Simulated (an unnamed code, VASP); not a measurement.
## Cross-check of AlP between VASP and the unnamed code

Aim: how closely do two programs agree when they are given the same cell, functional and k mesh? The cell is taken from a series of runs on this material, whose earlier steps may have relaxed, scaled, displaced or heated it; both programs get it as it stands.

Calculated with the unnamed code; plane waves, with VASP 6.6.1 beside it; LDA.

## (1) Starting point

The structure is cubic, space group F-43m (No. 216). The conventional cell has a = 5.427 Å, b = 5.427 Å, c = 5.427 Å, α = 90.00°, β = 90.00°, γ = 90.00°. Nearest to Al lie 4 P at 2.35 Å. Nearest to P lie 4 Al at 2.35 Å. Farther neighbours are not listed.

## (2) VASP: zone-centre phonons, LDA

Second derivatives magnify differences that forces hide, and they need a tight electronic threshold.

Lines of VASP's logs that name or quote its potential files are left out.

The input, INCAR:

```
SYSTEM = AlP
PREC = Accurate
ENCUT = 500
EDIFF = 1E-08
NELM = 120
ISMEAR = 0
SIGMA = 0.01
LREAL = .FALSE.
ALGO = Normal
GGA = PW92
NBANDS = 10
LORBIT = 11
LWAVE = .FALSE.
LCHARG = .FALSE.
ISIF = 2
IBRION = 8
LEPSILON = .TRUE.
LASPH = .TRUE.
GGA_COMPAT = .FALSE.
EFERMI = MIDGAP
KPAR = 2
```

The input, POSCAR:

```
AlP
1.0
   -2.7132775090      0.0000000000      2.7132775090
    0.0000000000      2.7132775090      2.7132775090
   -2.7132775090      2.7132775090      0.0000000000
Al P
1 1
Direct
    0.0000000000      0.0000000000      0.0000000000
    0.2500000000      0.2500000000      0.2500000000
```

The input, KPOINTS:

```
Automatic mesh
0
Gamma
8 8 8
0 0 0
```

The projector-augmented-wave data sets are Al and P (LDA family, release 64).

Run with:

```
$ mpirun -np 2 vasp_std
```

Log:

```text
[banner, memory and clock lines left out]
running    2 mpi-ranks, on    1 nodes
 distrk:  each k-point on    1 cores,    2 groups
 distr:  one band on    1 cores,    1 groups

 POSCAR found type information on POSCAR AlP
 POSCAR found :  2 types and       2 ions
|                                                                             |
|               ----> ADVICE to this user running VASP <----                  |
|                                                                             |
|     You enforced a specific xc type in the INCAR file but a different       |
|     [... a line on the potential file left out ...]
|     I HOPE YOU KNOW WHAT YOU ARE DOING!                                     |
|                                                                             |

 LDA part: xc-table for (Slater(with rela. corr.)+PW92), standard interpolation
 POSCAR, INCAR and KPOINTS ok, starting setup
 FFT: planning ... GRIDC
 FFT: planning ... GRID_SOFT
 FFT: planning ... GRID
 WAVECAR not read
 entering main loop
       N       E                     dE             d eps       ncg     rms          rms(c)
DAV:   1     0.102112452215E+02    0.10211E+02   -0.30964E+03   580   0.597E+02
DAV:   2    -0.110480001647E+02   -0.21259E+02   -0.20693E+02   748   0.910E+01
DAV:   3    -0.118430554333E+02   -0.79506E+00   -0.79382E+00   736   0.179E+01
DAV:   4    -0.118488185430E+02   -0.57631E-02   -0.57624E-02   694   0.183E+00
DAV:   5    -0.118488946808E+02   -0.76138E-04   -0.76137E-04   754   0.200E-01    0.471E+00
DAV:   6    -0.114791699597E+02    0.36972E+00   -0.73376E-01   650   0.338E+00    0.294E+00
DAV:   7    -0.114125592220E+02    0.66611E-01   -0.23592E-01   716   0.205E+00    0.146E+00
DAV:   8    -0.114075027959E+02    0.50564E-02   -0.17852E-02   626   0.663E-01    0.184E-01
DAV:   9    -0.114073426944E+02    0.16010E-03   -0.11850E-03   646   0.186E-01    0.565E-02
DAV:  10    -0.114073556814E+02   -0.12987E-04   -0.41992E-05   670   0.367E-02    0.172E-02
DAV:  11    -0.114073577044E+02   -0.20231E-05   -0.47152E-06   712   0.124E-02    0.133E-02
DAV:  12    -0.114073574685E+02    0.23589E-06   -0.15546E-06   646   0.538E-03    0.236E-03
DAV:  13    -0.114073574594E+02    0.91059E-08   -0.58371E-08   656   0.139E-03
   1 F= -.11407357E+02 E0= -.11407357E+02  d E =0.000000E+00
 Linear response reoptimize wavefunctions to high precision
DAV:   1    -0.114073574585E+02    0.97981E-09   -0.36758E-09   644   0.328E-04
DAV:   2    -0.114073574584E+02    0.17792E-10   -0.34604E-11   332   0.455E-05
 Linear response G [H, r] |phi>, progress :
  Direction:   1
       N       E                     dE             d eps       ncg     rms
RMM:   1    -0.436692837578E+02   -0.43669E+02   -0.60224E+01  1455   0.422E+01
RMM:   2    -0.333513467704E+02    0.10318E+02   -0.32263E+00   964   0.113E+01
RMM:   3    -0.333576195731E+02   -0.62728E-02   -0.72718E-02   965   0.186E+00
RMM:   4    -0.333585045792E+02   -0.88501E-03   -0.60254E-04  1005   0.298E-01
RMM:   5    -0.333586143331E+02   -0.10975E-03    0.16574E-04  1008   0.521E-02
RMM:   6    -0.333586352400E+02   -0.20907E-04    0.27532E-05  1038   0.103E-02
RMM:   7    -0.333586378580E+02   -0.26180E-05    0.38859E-06  1037   0.204E-03
RMM:   8    -0.333586384378E+02   -0.57983E-06   -0.65846E-06  1053   0.483E-04
RMM:   9    -0.333586381354E+02    0.30242E-06   -0.58450E-07   820   0.153E-04
RMM:  10    -0.333586381187E+02    0.16649E-07    0.37024E-06   641   0.916E-05
RMM:  11    -0.333586381194E+02   -0.67489E-09   -0.21899E-06   518   0.816E-05
RMM:  12    -0.333586381212E+02   -0.18442E-08    0.11730E-06   460   0.814E-05
RMM:  13    -0.333586381210E+02    0.18398E-09    0.15012E-06   387   0.808E-05
RMM:  14    -0.333586381214E+02   -0.36490E-09   -0.65194E-07   339   0.807E-05
 Linear response G [H, r] |phi>, progress :
  Direction:   2
       N       E                     dE             d eps       ncg     rms
RMM:   1    -0.452410830979E+02   -0.45241E+02   -0.43691E+01  1485   0.437E+01
RMM:   2    -0.325628553901E+02    0.12678E+02   -0.41791E+00   964   0.121E+01
RMM:   3    -0.325384636214E+02    0.24392E-01   -0.98996E-02   967   0.205E+00
RMM:   4    -0.325388269870E+02   -0.36337E-03   -0.80628E-04  1007   0.320E-01
RMM:   5    -0.325389444473E+02   -0.11746E-03    0.16450E-04  1003   0.553E-02
RMM:   6    -0.325389660364E+02   -0.21589E-04    0.29110E-05  1034   0.109E-02
RMM:   7    -0.325389687105E+02   -0.26741E-05    0.77868E-06  1034   0.214E-03
RMM:   8    -0.325389691114E+02   -0.40092E-06    0.12286E-05  1063   0.500E-04
RMM:   9    -0.325389697108E+02   -0.59944E-06    0.30701E-06   834   0.152E-04
RMM:  10    -0.325389697150E+02   -0.41215E-08    0.53861E-06   645   0.876E-05
RMM:  11    -0.325389697144E+02    0.54345E-09   -0.48905E-07   504   0.769E-05
RMM:  12    -0.325389697145E+02   -0.12344E-09    0.16493E-06   454   0.765E-05
[...]
RMM:   6    -0.205461257836E+02   -0.11690E-05   -0.51725E-06  1026   0.120E-02
RMM:   7    -0.205461258279E+02   -0.44356E-07   -0.26255E-06  1021   0.242E-03
RMM:   8    -0.205461258249E+02    0.30353E-08   -0.95125E-06  1003   0.602E-04
RMM:   9    -0.205461258608E+02   -0.35906E-07    0.95153E-07   871   0.197E-04
RMM:  10    -0.205461258821E+02   -0.21238E-07   -0.91955E-06   701   0.118E-04
[...]
RMM:   2    -0.925048930395E+00   -0.28514E-01   -0.13978E-02  3112   0.672E-01    0.146E+00
RMM:   3    -0.865243394134E+00    0.59806E-01   -0.42173E-02  3066   0.895E-01    0.747E-01
RMM:   4    -0.880804233412E+00   -0.15561E-01   -0.25972E-02  3139   0.735E-01    0.201E-01
RMM:   5    -0.894929912135E+00   -0.14126E-01   -0.10251E-03  3101   0.195E-01    0.506E-02
RMM:   6    -0.895154132290E+00   -0.22422E-03   -0.25957E-05  3221   0.325E-02    0.294E-02
RMM:   7    -0.895598938604E+00   -0.44481E-03   -0.25373E-06  3225   0.981E-03    0.164E-03
RMM:   8    -0.895629043638E+00   -0.30105E-04   -0.22844E-07  3317   0.226E-03    0.395E-04
RMM:   9    -0.895633280597E+00   -0.42370E-05   -0.45725E-08  3310   0.633E-04    0.317E-04
RMM:  10    -0.895634028321E+00   -0.74772E-06    0.47863E-10  3065   0.123E-04    0.104E-04
RMM:  11    -0.895633843305E+00    0.18502E-06    0.96694E-08  2338   0.507E-05    0.717E-06
 change of polarisation eV/A/(eV/A) component  1 :     1.674    -0.505    -0.289
 dielectric tensor                  component  1 :     8.581    -2.287    -1.309
 Linear response to external field, progress :
  Direction:   2
       N       E                     dE             d eps       ncg     rms          rms(c)
RMM:   1    -0.896532124635E+00   -0.89653E+00   -0.37757E+00  4322   0.330E+00
RMM:   2    -0.925048985331E+00   -0.28517E-01   -0.13980E-02  3113   0.672E-01    0.146E+00
RMM:   3    -0.865243691004E+00    0.59805E-01   -0.42166E-02  3066   0.895E-01    0.747E-01
RMM:   4    -0.880804260507E+00   -0.15561E-01   -0.25970E-02  3141   0.735E-01    0.201E-01
RMM:   5    -0.894929478915E+00   -0.14125E-01   -0.10253E-03  3102   0.195E-01    0.506E-02
RMM:   6    -0.895154026688E+00   -0.22455E-03   -0.26027E-05  3223   0.325E-02    0.293E-02
RMM:   7    -0.895598816369E+00   -0.44479E-03   -0.25529E-06  3227   0.981E-03    0.164E-03
RMM:   8    -0.895628878555E+00   -0.30062E-04   -0.24333E-07  3315   0.226E-03    0.395E-04
RMM:   9    -0.895633121042E+00   -0.42425E-05   -0.10584E-07  3310   0.633E-04    0.317E-04
RMM:  10    -0.895633863761E+00   -0.74272E-06   -0.30424E-07  3065   0.124E-04    0.105E-04
RMM:  11    -0.895633679794E+00    0.18397E-06   -0.13837E-07  2357   0.512E-05    0.691E-06
 change of polarisation eV/A/(eV/A) component  2 :    -0.531     1.674     0.299
 dielectric tensor                  component  2 :    -2.404     8.581     1.356
 Linear response to external field, progress :
  Direction:   3
       N       E                     dE             d eps       ncg     rms          rms(c)
RMM:   1    -0.896581320092E+00   -0.89658E+00   -0.37762E+00  4324   0.330E+00
RMM:   2    -0.925049272590E+00   -0.28468E-01   -0.13960E-02  3112   0.672E-01    0.146E+00
RMM:   3    -0.865243275239E+00    0.59806E-01   -0.42171E-02  3066   0.895E-01    0.747E-01
RMM:   4    -0.880804132437E+00   -0.15561E-01   -0.25971E-02  3139   0.735E-01    0.201E-01
RMM:   5    -0.894929836239E+00   -0.14126E-01   -0.10251E-03  3100   0.195E-01    0.506E-02
RMM:   6    -0.895154167591E+00   -0.22433E-03   -0.25938E-05  3223   0.325E-02    0.294E-02
RMM:   7    -0.895598974036E+00   -0.44481E-03   -0.25347E-06  3220   0.981E-03    0.164E-03
RMM:   8    -0.895629058081E+00   -0.30084E-04   -0.23515E-07  3328   0.226E-03    0.395E-04
RMM:   9    -0.895633300097E+00   -0.42420E-05   -0.58592E-08  3310   0.633E-04    0.317E-04
RMM:  10    -0.895634046329E+00   -0.74623E-06   -0.43859E-08  3057   0.124E-04    0.104E-04
RMM:  11    -0.895633860446E+00    0.18588E-06   -0.10152E-07  2340   0.510E-05    0.726E-06
 change of polarisation eV/A/(eV/A) component  3 :    -0.429     0.402     1.674
 dielectric tensor                  component  3 :    -1.942     1.819     8.581
 Linear response DOF=           2
 Linear response progress:
  Degree of freedom:   1/  2
       N       E                     dE             d eps       ncg     rms          rms(c)
RMM:   1    -0.707337541327E-02   -0.70734E-02   -0.33713E-04  4472   0.572E-01
RMM:   2    -0.594316795656E-02    0.11302E-02   -0.39247E-04  2967   0.134E-01    0.689E-02
RMM:   3    -0.588331081091E-02    0.59857E-04   -0.14311E-05  3114   0.295E-02    0.405E-02
RMM:   4    -0.588023286207E-02    0.30779E-05   -0.34555E-06  3021   0.270E-02    0.623E-03
RMM:   5    -0.587306655685E-02    0.71663E-05   -0.29669E-06  3167   0.629E-03    0.918E-04
RMM:   6    -0.587097275179E-02    0.20938E-05    0.67996E-07  3213   0.106E-03    0.400E-04
RMM:   7    -0.586945957673E-02    0.15132E-05    0.78071E-07  3212   0.381E-04    0.762E-05
RMM:   8    -0.586953135062E-02   -0.71774E-07    0.57810E-08  3259   0.741E-05    0.293E-05
RMM:   9    -0.586951366584E-02    0.17685E-07    0.14491E-07  3324   0.246E-05    0.286E-06
RMM:  10    -0.586951395308E-02   -0.28724E-09    0.95236E-08  3369   0.648E-06    0.141E-06
 first order change of Fermi-energy   0.92806E+00
 force on displaced ion       1 direction 1 : -10.392   0.000   0.000
 Born effective charge ion    1 direction 1 :   2.202   0.000   0.000
 Linear response progress:
  Degree of freedom:   2/  2
       N       E                     dE             d eps       ncg     rms          rms(c)
RMM:   1    -0.501863466001E-01   -0.50186E-01    0.39823E-02  4417   0.148E+00
RMM:   2    -0.490401417194E-01    0.11462E-02   -0.64296E-04  2958   0.212E-01    0.116E-01
RMM:   3    -0.493332844388E-01   -0.29314E-03   -0.97936E-05  3027   0.589E-02    0.613E-02
RMM:   4    -0.497969312990E-01   -0.46365E-03   -0.81600E-05  3043   0.448E-02    0.142E-02
RMM:   5    -0.497915779182E-01    0.53534E-05    0.10499E-06  3153   0.137E-02    0.600E-03
RMM:   6    -0.497930663905E-01   -0.14885E-05    0.45848E-07  3235   0.185E-03    0.518E-03
RMM:   7    -0.497967523276E-01   -0.36859E-05    0.81531E-08  3186   0.108E-03    0.771E-04
RMM:   8    -0.497960445158E-01    0.70781E-06    0.11691E-07  3281   0.202E-04    0.135E-04
RMM:   9    -0.497957617729E-01    0.28274E-06    0.49757E-08  3236   0.695E-05    0.130E-05
RMM:  10    -0.497957931803E-01   -0.31407E-07    0.21665E-08  3404   0.153E-05    0.945E-06
RMM:  11    -0.497958148364E-01   -0.21656E-07   -0.12034E-09  3285   0.807E-06    0.131E-06
RMM:  12    -0.497958099977E-01    0.48387E-08    0.35559E-08  2282   0.563E-06    0.392E-07
 first order change of Fermi-energy  -0.92869E+00
 force on displaced ion       2 direction 1 : -10.393   0.000   0.000
 Born effective charge ion    2 direction 1 :  -2.258   0.000   0.000
 Born effective charges drift removed
 Linear response finished
```

OUTCAR, selected parts (step 2):

```text
ion  position               nearest neighbor table
   1  0.000  0.000  0.000-   2 2.35   2 2.35   2 2.35   2 2.35
   2  0.250  0.250  0.250-   1 2.35   1 2.35   1 2.35   1 2.35

  LATTYP: Found a face centered cubic cell.
 ALAT       =     5.4265550180

 Subroutine GETGRP returns: Found 24 space group operations
 (whereof 24 operations were pure point group operations)

The static configuration has the point symmetry T_d .

 Found     29 irreducible k-points:

   k-points           NKPTS =     29   k-points in BZ     NKDIM =     29   number of bands    NBANDS=     10

   dimension x,y,z NGX =    28 NGY =   28 NGZ =   28
   dimension x,y,z NGXF=    56 NGYF=   56 NGZF=   56

   ENCUT  =  500.0 eV  36.75 Ry    6.06 a.u.   7.00  7.00  7.00*2*pi/ulx,y,z

   NELECT =       8.0000    total number of electrons

 k-points in reciprocal lattice and weights: Automatic mesh
   0.00000000  0.00000000  0.00000000       0.002
   0.12500000  0.00000000  0.00000000       0.016
   0.25000000  0.00000000  0.00000000       0.016
   0.37500000  0.00000000  0.00000000       0.016
   0.50000000  0.00000000  0.00000000       0.008
   0.12500000  0.12500000  0.00000000       0.012
   0.25000000  0.12500000  0.00000000       0.047
   0.37500000  0.12500000  0.00000000       0.047
   0.50000000  0.12500000  0.00000000       0.047
[...]
-0.37500000  0.50000000  0.12500000       0.023
  -0.25000000  0.50000000  0.25000000       0.012

 average (electrostatic) potential at core
       1 -73.0865       2 -83.5835

  Total        0.0944026      0.0944026      0.0944026     -0.0000000      0.0000000     -0.0000000
  in kB        3.7860102      3.7860102      3.7860102     -0.0000000      0.0000000     -0.0000000
  external PRESSURE =       3.7860102 kB  Pullay stress =       0.0000000 kB

  energy-cutoff  :      500.00
  volume of cell :       39.95
      direct lattice vectors                 reciprocal lattice vectors
    -2.713277509  0.000000000  2.713277509    -0.184278976 -0.184278976  0.184278976
     0.000000000  2.713277509  2.713277509     0.184278976  0.184278976  0.184278976
    -2.713277509  2.713277509  0.000000000    -0.184278976  0.184278976 -0.184278976

 POSITION                                       TOTAL-FORCE (eV/Angst)
 -----------------------------------------------------------------------------------
      0.00000      0.00000      0.00000         0.000000     -0.000000     -0.000000
     -1.35664      1.35664      1.35664        -0.000000      0.000000      0.000000
 -----------------------------------------------------------------------------------
    total drift:                                0.000000     -0.000000     -0.000000

 MACROSCOPIC STATIC DIELECTRIC TENSOR (including local field effects in DFT)
 ------------------------------------------------------
           8.581165    -0.000000     0.000000
          -0.000000     8.581165    -0.000000
          -0.000000     0.000000     8.581165
 ------------------------------------------------------

 PIEZOELECTRIC TENSOR (including local field effects)  for field in x, y, z        (C/m^2)
          XX          YY          ZZ          XY          YZ          ZX
  --------------------------------------------------------------------------------
  x     0.00000    -0.00000    -0.00000     0.00000     0.67983     0.00000
  y     0.00000     0.00000     0.00000     0.00000     0.00000     0.67983
  z     0.00000     0.00000     0.00000     0.67983     0.00000     0.00000

 BORN EFFECTIVE CHARGES (including local field effects) (in |e|, cummulative output)
 ---------------------------------------------------------------------------------
 ion    1
    1     2.22857     0.00000     0.00000
    2     0.00000     2.22857     0.00000
    3     0.00000    -0.00000     2.22857
 ion    2
    1    -2.22857    -0.00000     0.00000
    2     0.00000    -2.22857     0.00000
    3    -0.00000     0.00000    -2.22857

 Eigenvectors and eigenvalues of the dynamical matrix
 ----------------------------------------------------

   1 f  =   13.271617 THz    83.388028 2PiTHz  442.693485 cm-1    54.886972 meV
             X         Y         Z           dx          dy          dz
      0.000000  0.000000  0.000000     0.731035    0.000000   -0.000000
     -1.356639  1.356639  1.356639    -0.682340   -0.000000    0.000000

   2 f  =   13.271617 THz    83.388028 2PiTHz  442.693485 cm-1    54.886972 meV
             X         Y         Z           dx          dy          dz
      0.000000  0.000000  0.000000    -0.000000    0.731035    0.000000
     -1.356639  1.356639  1.356639     0.000000   -0.682340   -0.000000

   3 f  =   13.271617 THz    83.388028 2PiTHz  442.693485 cm-1    54.886972 meV
             X         Y         Z           dx          dy          dz
      0.000000  0.000000  0.000000     0.000000    0.000000    0.731035
     -1.356639  1.356639  1.356639     0.000000    0.000000   -0.682340

   4 f/i=    0.000499 THz     0.003138 2PiTHz    0.016657 cm-1     0.002065 meV
             X         Y         Z           dx          dy          dz
      0.000000  0.000000  0.000000    -0.120236    0.654250   -0.151950
     -1.356639  1.356639  1.356639    -0.128817    0.700939   -0.162794

   5 f/i=    0.000499 THz     0.003138 2PiTHz    0.016657 cm-1     0.002065 meV
             X         Y         Z           dx          dy          dz
      0.000000  0.000000  0.000000     0.670561    0.125766    0.010902
     -1.356639  1.356639  1.356639     0.718415    0.134741    0.011680

   6 f/i=    0.000499 THz     0.003138 2PiTHz    0.016657 cm-1     0.002065 meV
             X         Y         Z           dx          dy          dz
      0.000000  0.000000  0.000000    -0.038459    0.147406    0.665117
     -1.356639  1.356639  1.356639    -0.041204    0.157925    0.712582

 MACROSCOPIC STATIC DIELECTRIC TENSOR IONIC CONTRIBUTION
 ------------------------------------------------------
           2.164682     0.000000     0.000000
           0.000000     2.164682    -0.000000
           0.000000    -0.000000     2.164682
 ------------------------------------------------------

 ELASTIC MODULI CONTR FROM IONIC RELAXATION (kBar)
 Direction    XX          YY          ZZ          XY          YZ          ZX
 --------------------------------------------------------------------------------
 XX          -0.0000      0.0000      0.0000      0.0000     -0.0000      0.0000
 YY           0.0000     -0.0000      0.0000      0.0000      0.0000     -0.0000
 ZZ           0.0000      0.0000     -0.0000     -0.0000      0.0000      0.0000
 XY           0.0000      0.0000     -0.0000   -284.4041      0.0000      0.0000
 YZ          -0.0000      0.0000      0.0000      0.0000   -284.4041      0.0000
 ZX           0.0000     -0.0000      0.0000      0.0000      0.0000   -284.4041
 --------------------------------------------------------------------------------

 PIEZOELECTRIC TENSOR IONIC CONTR  for field in x, y, z        (C/m^2)
          XX          YY          ZZ          XY          YZ          ZX
  --------------------------------------------------------------------------------
  x    -0.00000     0.00000     0.00000     0.00000    -0.73831    -0.00000
  y     0.00000    -0.00000     0.00000     0.00000     0.00000    -0.73831
  z     0.00000     0.00000    -0.00000    -0.73831     0.00000     0.00000
```

[end of part 1 of 2]

[Lines on the potential files, build, host, timing and source positions are cut from VASP's logs without a mark.]

[Logs are printed without paths, hosts, clocks, repeated set-up lines and the standing remarks that a program may print on its own settings, such as how far it seeks lower states.]

[Hosts, paths, dates, database ids (printed as entryN), source tags and the programs' standing remarks are cut or masked in the printed files.]

[VASP runs that did not converge can be left out without a line of their own.]
